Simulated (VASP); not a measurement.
# Te2Pt (Moncheite): structure and properties in VASP, part 2 of 5

What structure and properties does LDA give Te2Pt (Moncheite), and how near are they to the measured ones? The start is a cell from a database of measured crystal structures.

VASP 6.6.1, plane waves and PAW; the level of theory is named at each step.

Still holding for the runs below: The k-mesh is coarse for a metal.

So far. Step 2 (Relaxing cell and atoms (LDA)): It ends with forces under 0.001 eV/Å and a pressure of 0.01 GPa. The volume lies -1.2 % from that of the database's start, which holds the thermal and zero-point expansion of its experiment. Step 3 (Second relaxation): It ends with forces under 0.001 eV/Å and a pressure of 0.00 GPa. The volume moved by under 0.01 %: the run met its threshold at the first step. The relaxed cell has a = 4.017, c = 5.122 Å (conventional setting).

The database entry behind the starting cell differs from later determinations by our own check (about 0.4 % short, ideal inner coordinate), so it need not match the best structure at ambient conditions.

**4. Density, ELF and potential (LDA)**

Level of this step: LDA; plane waves and PAW (Te, Pt) (VASP).

The relaxed cell gets a fresh self-consistent run, on a basis set for its own volume, to fix the density and to check the remaining stress.

File INCAR:

```
SYSTEM = Te2Pt
PREC = Accurate
ENCUT = 400
EDIFF = 1E-06
NELM = 100
ISMEAR = 0
SIGMA = 0.05
LREAL = .FALSE.
ALGO = Normal
GGA = CA
NBANDS = 17
LASPH = .TRUE.
LORBIT = 11
LWAVE = .FALSE.
LCHARG = .TRUE.
ISIF = 2
LELF = .TRUE.
LVHAR = .TRUE.
```

File POSCAR:

```
Te2Pt
1.0
    4.0172852372      0.0000000000      0.0000000000
   -2.0086426186      3.4790710697      0.0000000000
    0.0000000000      0.0000000000      5.1216661010
Te Pt
2 1
Direct
    0.3333333333      0.6666666667      0.2623624959
    0.6666666667      0.3333333333      0.7376375041
    0.0000000000      0.0000000000      0.0000000000
```

File KPOINTS:

```
Automatic mesh
0
Gamma
6 6 4
0 0 0
```

The projector-augmented-wave data sets are Te and Pt (LDA family, release 64).

Started as:

```bash
$ mpirun -np 2 vasp_std
```

What it wrote:

```text
[banner, memory and clock lines left out]
running    2 mpi-ranks, on    1 nodes
 distrk:  each k-point on    2 cores,    1 groups
 distr:  one band on    1 cores,    2 groups

 POSCAR found type information on POSCAR TePt
 POSCAR found :  2 types and       3 ions
 LDA part: xc-table for (Slater(with rela. corr.)+CA(PZ))
 , standard interpolation
|                                                                             |
|           W    W    AA    RRRRR   N    N  II  N    N   GGGG   !!!           |
|           W    W   A  A   R    R  NN   N  II  NN   N  G    G  !!!           |
|           W    W  A    A  R    R  N N  N  II  N N  N  G       !!!           |
|           W WW W  AAAAAA  RRRRR   N  N N  II  N  N N  G  GGG   !            |
|           WW  WW  A    A  R   R   N   NN  II  N   NN  G    G                |
|           W    W  A    A  R    R  N    N  II  N    N   GGGG   !!!           |
|                                                                             |
|     The number of bands has been changed from the values supplied in        |
|     The orbitals not found in the WAVECAR file will be initialized with     |
|     random numbers, which is usually adequate. For correlated               |
|     calculations, however, you should redo the groundstate calculation.     |
|     I found NBANDS = 17. Now, NBANDS = 18.                                  |
|                                                                             |

 POSCAR, INCAR and KPOINTS ok, starting setup
 FFT: planning ... GRIDC
 FFT: planning ... GRID_SOFT
 FFT: planning ... GRID
 WAVECAR not read
 entering main loop
       N       E                     dE             d eps       ncg     rms          rms(c)
DAV:   1     0.851164350822E+02    0.85116E+02   -0.78874E+03   872   0.830E+02
DAV:   2    -0.130516473017E+02   -0.98168E+02   -0.95876E+02  1122   0.176E+02
DAV:   3    -0.167931203371E+02   -0.37415E+01   -0.37192E+01   998   0.343E+01
DAV:   4    -0.168432874716E+02   -0.50167E-01   -0.50156E-01  1140   0.443E+00
DAV:   5    -0.168441199276E+02   -0.83246E-03   -0.83244E-03  1050   0.477E-01    0.139E+01
DAV:   6    -0.165239975403E+02    0.32012E+00   -0.20430E+00   928   0.116E+01    0.858E+00
DAV:   7    -0.164215142374E+02    0.10248E+00   -0.50041E-01   886   0.660E+00    0.379E+00
DAV:   8    -0.163843413642E+02    0.37173E-01   -0.81881E-02   934   0.230E+00    0.879E-01
DAV:   9    -0.163830530202E+02    0.12883E-02   -0.71912E-03   918   0.616E-01    0.441E-01
DAV:  10    -0.163829092992E+02    0.14372E-03   -0.89645E-04   996   0.182E-01    0.823E-02
DAV:  11    -0.163828973418E+02    0.11957E-04   -0.12822E-04   926   0.666E-02    0.443E-02
DAV:  12    -0.163828988130E+02   -0.14711E-05   -0.68878E-06  1078   0.171E-02    0.303E-02
DAV:  13    -0.163828980313E+02    0.78165E-06   -0.15275E-06   688   0.962E-03
   1 F= -.16382898E+02 E0= -.16382490E+02  d E =-.816328E-03
```

Wall time 19 s (2 MPI ranks of AMD EPYC 7R43, shared host); peak memory 0.2 GiB; 37 s of CPU time.

From OUTCAR (step 4):

```text
The static configuration has the point symmetry D_3d.

 Found     24 irreducible k-points:

   k-points           NKPTS =     24   k-points in BZ     NKDIM =     24   number of bands    NBANDS=     18

   NELECT =      22.0000    total number of electrons

 E-fermi :   8.9378

 k-point     1 :       0.0000    0.0000    0.0000
  band No.  band energies     occupation
    ...
      6       5.0730      2.00000
      7       5.0730      2.00000
      8       6.2038      2.00000
      9       8.4303      2.00000
     10       8.4303      2.00000
     11       9.8391      0.00000
     12       9.8391      0.00000
     13      10.5343      0.00000
     14      11.4530      0.00000
     15      13.2019      0.00000
    ...

 k-point     2 :       0.1667    0.0000    0.0000
  band No.  band energies     occupation
    ...
      7       4.9475      2.00000
      8       5.7969      2.00000
      9       7.0461      2.00000
     10       7.6172      2.00000
     11       8.6114      2.00000
     12      10.4997      0.00000
     13      10.7914      0.00000
     14      12.7810      0.00000
     15      13.7500      0.00000
     16      15.3551      0.00000
    ...

  Total        0.0110962      0.0110962      0.0184214      0.0000000      0.0000000      0.0000000
  in kB        0.2483575      0.2483575      0.4123124      0.0000000      0.0000000      0.0000000
  external PRESSURE =       0.3030091 kB  Pullay stress =       0.0000000 kB

 POSITION                                       TOTAL-FORCE (eV/Angst)
 -----------------------------------------------------------------------------------
     -0.00000      2.31938      1.34373         0.000000     -0.000000      0.000173
      2.00864      1.15969      3.77793        -0.000000      0.000000     -0.000173
      0.00000      0.00000      0.00000        -0.000000      0.000000      0.000000
 -----------------------------------------------------------------------------------
    total drift:                                0.000000     -0.000000     -0.000000

  FREE ENERGIE OF THE ION-ELECTRON SYSTEM (eV)
  ---------------------------------------------------
  free  energy   TOTEN  =       -16.3828980313 eV

  energy  without entropy=      -16.3820817031  energy(sigma->0) =      -16.38248987

 total charge
# of ion       s       p       d       tot
------------------------------------------
    1        1.403   1.877   0.080   3.359
    2        1.403   1.877   0.080   3.359
    3        0.683   0.652   8.117   9.452
--------------------------------------------------
tot          3.488   4.405   8.278  16.171

[... 7 parts as in an earlier step ...]

[... 5 further parts left out ...]
```

Numbers from this step:

* SCF cycles: 13
* bands: 18
* pressure: 0.03030 GPa

Valence electrons inside each PAW sphere by angular momentum. Sphere charges, by row:

```tsv
atom	s (e)	p (e)	d (e)	tot (e)
Te1	1.403	1.877	0.08	3.359
Te2	1.403	1.877	0.08	3.359
Pt3	0.683	0.652	8.117	9.452
```

Valence density in the ac plane at fractional y = 0.000, with atoms of Pt within 0.2 Å of it. It is the smooth field of the valence electrons, not physical close to the nuclei.

Ten even steps from '_' (0.0 e/Å³) to '@' (3.5 e/Å³), each cell a mean:
```
%%##==::..__________..::++##
**++--..____________..::==++
--::....______________....::
....______________________..
____________________________
____________________________
____________________________
____________________________
____________________________
____________________________
____________________________
____________________________
____________________________
::::..__________________..::
++==::..____________....--==
%%**==::____________..::++##
@@%%++::..__________..--**%%
```
Columns run along a (4.0 Å), rows up along c (5.1 Å). Atoms in or near the plane, at fractional coordinates: Pt at (0.00, 0.00).

Electrostatic potential energy in the ac plane at fractional y = 0.000, with atoms of Pt within 0.2 Å of it. With pseudopotentials it is smooth inside the atoms' cores, unlike the true potential.

Ten even steps from '0' (-64 eV) to '9' (4 eV), each cell a mean:
```
00269999998510
12479999998731
56899988999875
88999988899998
99999988899999
99999988899999
99999999999999
99999999999999
99999999999999
99999999999999
99999998999999
99999988899999
99999988899999
67899988899987
23689999999743
00369999998510
00259999998400
```
Columns run along a (4.0 Å; values clipped at the 3rd and 97th percentile), rows up along c (5.1 Å). Atoms in or near the plane, at fractional coordinates: Pt at (0.00, 0.00).

ELF in the ac plane at fractional y = 0.000, with atoms of Pt within 0.2 Å of it. It is the smooth field of the valence electrons, not physical close to the nuclei.

Values, 17 rows by 14 columns, each cell a mean:
```
0.01 0.02 0.18 0.34 0.33 0.30 0.25 0.24 0.27 0.30 0.35 0.32 0.10 0.02
0.10 0.14 0.28 0.35 0.36 0.39 0.39 0.38 0.39 0.39 0.35 0.34 0.22 0.13
0.37 0.36 0.35 0.35 0.45 0.53 0.56 0.56 0.56 0.51 0.40 0.35 0.35 0.37
0.37 0.35 0.32 0.37 0.51 0.60 0.65 0.65 0.64 0.58 0.45 0.35 0.32 0.36
0.27 0.26 0.28 0.35 0.51 0.62 0.69 0.70 0.67 0.60 0.44 0.32 0.26 0.26
0.16 0.16 0.19 0.27 0.44 0.57 0.66 0.68 0.63 0.54 0.37 0.24 0.17 0.16
0.06 0.07 0.10 0.16 0.30 0.42 0.52 0.54 0.49 0.39 0.23 0.14 0.08 0.07
0.02 0.03 0.05 0.09 0.18 0.26 0.34 0.36 0.32 0.24 0.14 0.08 0.04 0.03
0.02 0.02 0.04 0.08 0.15 0.23 0.30 0.32 0.28 0.21 0.12 0.07 0.03 0.02
0.05 0.05 0.08 0.13 0.25 0.36 0.46 0.48 0.43 0.33 0.20 0.11 0.06 0.05
0.12 0.12 0.15 0.23 0.39 0.52 0.62 0.65 0.59 0.50 0.32 0.20 0.13 0.12
0.24 0.23 0.25 0.32 0.49 0.61 0.69 0.70 0.66 0.59 0.42 0.30 0.24 0.23
0.33 0.32 0.31 0.37 0.52 0.62 0.67 0.68 0.66 0.60 0.46 0.35 0.30 0.32
0.40 0.37 0.34 0.36 0.47 0.56 0.59 0.60 0.59 0.54 0.42 0.35 0.35 0.38
0.21 0.24 0.32 0.35 0.39 0.45 0.46 0.46 0.46 0.44 0.37 0.35 0.29 0.23
0.01 0.04 0.21 0.34 0.33 0.32 0.28 0.27 0.30 0.32 0.35 0.32 0.12 0.03
0.09 0.01 0.16 0.34 0.32 0.27 0.21 0.19 0.23 0.28 0.35 0.31 0.07 0.00
```
Columns run along a (4.0 Å), rows up along c (5.1 Å). Atoms in or near the plane, at fractional coordinates: Pt at (0.00, 0.00).

In this run the pressure is 0.03 GPa, small enough to go on.

**5. Bands along the symmetry lines (LDA)**

Levels along the symmetry lines show where the bands peak and cross; KPOINTS_OPT computes them in the converged potential.

File INCAR:

```
SYSTEM = Te2Pt
PREC = Accurate
ENCUT = 400
EDIFF = 1E-06
NELM = 100
ISMEAR = 0
SIGMA = 0.05
LREAL = .FALSE.
ALGO = Normal
GGA = CA
NBANDS = 24
LASPH = .TRUE.
LORBIT = 11
LWAVE = .FALSE.
LCHARG = .FALSE.
KPAR = 2
```

POSCAR is that of step 4.

KPOINTS is that of step 4.

File KPOINTS_OPT:

```
Line mode
16
Line-mode
Reciprocal
  0.00000000   0.00000000   0.00000000 GAMMA
  0.50000000   0.00000000   0.00000000 M

  0.50000000   0.00000000   0.00000000 M
  0.33333333   0.33333333   0.00000000 K

  0.33333333   0.33333333   0.00000000 K
  0.00000000   0.00000000   0.00000000 GAMMA

  0.00000000   0.00000000   0.00000000 GAMMA
  0.00000000   0.00000000   0.50000000 A

  0.00000000   0.00000000   0.50000000 A
  0.50000000   0.00000000   0.50000000 L

  0.50000000   0.00000000   0.50000000 L
  0.33333333   0.33333333   0.50000000 H

  0.33333333   0.33333333   0.50000000 H
  0.00000000   0.00000000   0.50000000 A

  0.50000000   0.00000000   0.50000000 L
  0.50000000   0.00000000   0.00000000 M

  0.33333333   0.33333333   0.00000000 K
  0.33333333   0.33333333   0.50000000 H
```

Started as:

```bash
$ mpirun -np 2 vasp_std
```

What it wrote:

```text
[... set-up lines as in an earlier step ...]
 entering main loop
       N       E                     dE             d eps       ncg     rms          rms(c)
DAV:   1     0.801130916775E+02    0.80113E+02   -0.76616E+03  1168   0.625E+02
DAV:   2    -0.133085772224E+02   -0.93422E+02   -0.88996E+02  1408   0.145E+02
DAV:   3    -0.168009662149E+02   -0.34924E+01   -0.34735E+01  1464   0.270E+01
DAV:   4    -0.168430936292E+02   -0.42127E-01   -0.42123E-01  1360   0.345E+00
DAV:   5    -0.168441172554E+02   -0.10236E-02   -0.10236E-02  1472   0.511E-01    0.138E+01
DAV:   6    -0.165264106708E+02    0.31771E+00   -0.16027E+00  1312   0.872E+00    0.853E+00
DAV:   7    -0.164236396520E+02    0.10277E+00   -0.37487E-01  1240   0.492E+00    0.392E+00
DAV:   8    -0.163837042230E+02    0.39935E-01   -0.77364E-02  1464   0.186E+00    0.772E-01
DAV:   9    -0.163830726043E+02    0.63162E-03   -0.45570E-03  1368   0.375E-01    0.408E-01
DAV:  10    -0.163829024627E+02    0.17014E-03   -0.44449E-04  1416   0.111E-01    0.768E-02
DAV:  11    -0.163828975874E+02    0.48752E-05   -0.10124E-04  1376   0.451E-02    0.292E-02
DAV:  12    -0.163828977723E+02   -0.18489E-06   -0.37927E-06  1432   0.127E-02
   1 F= -.16382898E+02 E0= -.16382490E+02  d E =-.816506E-03
 Start KPOINTS_OPT (optional k-point list driver)
k-point batch [1-24\144]
       N       E                     dE             ncg
DAV:   1     0.418740944443E+04   -0.51545E+04     1160
DAV:   2     0.193493428553E+04   -0.22525E+04     1392
DAV:   3     0.185078306202E+04   -0.84151E+02     1480
DAV:   4     0.184967141136E+04   -0.11117E+01     1320
DAV:   5     0.184964186270E+04   -0.29549E-01     1512
DAV:   6     0.184964084524E+04   -0.10175E-02     1368
DAV:   7     0.184964080873E+04   -0.36502E-04     1496
DAV:   8     0.184964080742E+04   -0.13174E-05     1056
DAV:   9     0.184964080731E+04   -0.10258E-06     1088
[...]
k-point batch [121-144\144]
       N       E                     dE             ncg
DAV:   1     0.400549084231E+04   -0.11534E+05     1168
DAV:   2     0.181048879184E+04   -0.21950E+04     1448
DAV:   3     0.173340820218E+04   -0.77081E+02     1424
DAV:   4     0.173235835909E+04   -0.10498E+01     1416
DAV:   5     0.173233072532E+04   -0.27634E-01     1488
DAV:   6     0.173232980219E+04   -0.92313E-03     1448
DAV:   7     0.173232976977E+04   -0.32416E-04     1504
DAV:   8     0.173232976866E+04   -0.11171E-05     1128
DAV:   9     0.173232976856E+04   -0.99003E-07     1120
```

Run time: 93 s. Hardware: 2 MPI ranks; peak memory 0.28 GiB; 3.1 min of CPU time.

Parts of OUTCAR (step 5):

```text
   k-points           NKPTS =     24   k-points in BZ     NKDIM =     24   number of bands    NBANDS=     24

   NELECT =      22.0000    total number of electrons

 E-fermi :   8.9378

 k-point     1 :       0.0000    0.0000    0.0000
  band No.  band energies     occupation
    ...
      6       5.0729      2.00000
      7       5.0729      2.00000
      8       6.2038      2.00000
      9       8.4302      2.00000
     10       8.4302      2.00000
     11       9.8392      0.00000
     12       9.8392      0.00000
     13      10.5344      0.00000
     14      11.4529      0.00000
     15      13.2017      0.00000
    ...

  Total        0.0076647      0.0076647      0.0170101      0.0000000      0.0000000     -0.0000000
  in kB        0.1715538      0.1715538      0.3807249      0.0000000      0.0000000     -0.0000000
  external PRESSURE =       0.2412775 kB  Pullay stress =       0.0000000 kB

 POSITION                                       TOTAL-FORCE (eV/Angst)
 -----------------------------------------------------------------------------------
     -0.00000      2.31938      1.34373         0.000000      0.000000      0.000096
      2.00864      1.15969      3.77793        -0.000000     -0.000000     -0.000096
      0.00000      0.00000      0.00000        -0.000000      0.000000      0.000000
 -----------------------------------------------------------------------------------
    total drift:                                0.000000     -0.000000     -0.000000

  FREE ENERGIE OF THE ION-ELECTRON SYSTEM (eV)
  ---------------------------------------------------
  free  energy   TOTEN  =       -16.3828977723 eV

  energy  without entropy=      -16.3820812668  energy(sigma->0) =      -16.38248952

[... 7 parts as in an earlier step ...]

[... 9 further parts left out ...]
```

Spin-orbit coupling is off here; with elements this heavy it splits and shifts levels by tenths of an eV or more.

Numbers from this step:

```yaml
scf_cycles: 12
bands: 24
pressure: 0.02413 GPa
```

Electronic bands along the path, in eV, zero at the Fermi level; # counts the bands kept:

```tsv
point	#6	#7	#8	#9	#10	#11	#12	#13
Γ	-2.73	-0.51	-0.51	0.90	0.90	1.60	2.52	4.26
0.47 of the way	-3.42	-2.27	-1.81	-0.97	1.62	1.91	3.80	5.33
M	-3.55	-3.50	-3.44	-2.93	0.08	2.65	3.89	5.34
0.47 of the way	-3.56	-3.04	-2.80	-1.75	-0.10	1.31	3.22	5.01
K	-3.74	-2.02	-1.87	-1.87	-0.22	-0.22	2.58	6.43
0.47 of the way	-3.56	-2.82	-2.51	-0.11	0.56	1.58	3.56	5.35
Γ	-2.73	-0.51	-0.51	0.90	0.90	1.60	2.52	4.26
0.47 of the way	-2.66	-0.92	-0.92	0.30	1.52	1.52	3.02	5.11
A	-2.36	-1.36	-1.29	-1.29	2.27	2.27	4.12	4.96
0.47 of the way	-3.26	-1.31	-1.26	-1.06	0.77	0.82	3.34	5.18
L	-3.50	-3.31	-2.39	-0.73	0.32	1.38	4.26	4.42
0.47 of the way	-3.59	-3.53	-2.57	-2.10	1.64	2.20	4.74	5.00
H	-4.13	-3.58	-2.77	-2.77	2.60	2.60	5.88	6.75
0.47 of the way	-3.39	-1.94	-1.91	-1.58	0.53	1.79	4.51	4.91
A	-2.36	-1.36	-1.29	-1.29	2.27	2.27	4.12	4.96
jump to L	-3.50	-3.31	-2.39	-0.73	0.32	1.38	4.26	4.42
0.53 of the way	-3.55	-3.40	-3.08	-1.90	1.19	1.49	3.33	4.15
M	-3.55	-3.50	-3.44	-2.93	0.08	2.65	3.89	5.34
jump to K	-3.74	-2.02	-1.87	-1.87	-0.22	-0.22	2.58	6.43
0.47 of the way	-3.76	-2.99	-2.41	-2.41	1.02	1.02	3.99	6.59
H	-4.13	-3.58	-2.77	-2.77	2.60	2.60	5.88	6.75
```

Of the projections kept (Te, Pt), the largest for each band there; the rest of the weight can lie on other orbitals:

```tsv
point	#6	#7	#8	#9	#10	#11	#12	#13
Γ	Pt 0.89	Te 0.84	Te 0.84	Te 0.57	Te 0.57	Te 0.99	Te 0.69	Pt 0.54
M	Pt 1.00	Pt 0.98	Te 0.78	Pt 0.74	Pt 0.63	Te 0.65	Pt 0.59	Te 0.57
K	Pt 0.98	Te 0.74	Pt 0.57	Pt 0.57	Pt 0.62	Pt 0.62	Pt 0.61	Te 0.73
Γ	Pt 0.89	Te 0.84	Te 0.84	Te 0.57	Te 0.57	Te 0.99	Te 0.69	Pt 0.54
A	Te 0.97	Te 0.52	Te 0.90	Te 0.90	Te 0.58	Te 0.58	Pt 0.51	Pt 0.59
L	Pt 0.98	Pt 0.92	Te 0.75	Te 0.83	Te 0.51	Pt 0.54	Te 0.94	Te 0.61
```

There is no gap at this level.

(Continued in part 3 of 5.)

[Lines on the potential files, build, host, timing and source positions are cut from VASP's logs without a mark.]

[Logs are printed without paths, hosts, clocks, repeated set-up lines and the standing remarks that a program may print on its own settings, such as how far it seeks lower states.]

[Hosts, paths, dates, database ids (printed as entryN), source tags and the programs' standing remarks are cut or masked in the printed files.]

[A measured line is paired with the nearest computed mode of its activity, which favours agreement.]

[In band tables of VASP the shares of atoms and orbitals are scaled to a sum of 1 inside the atoms' spheres.]
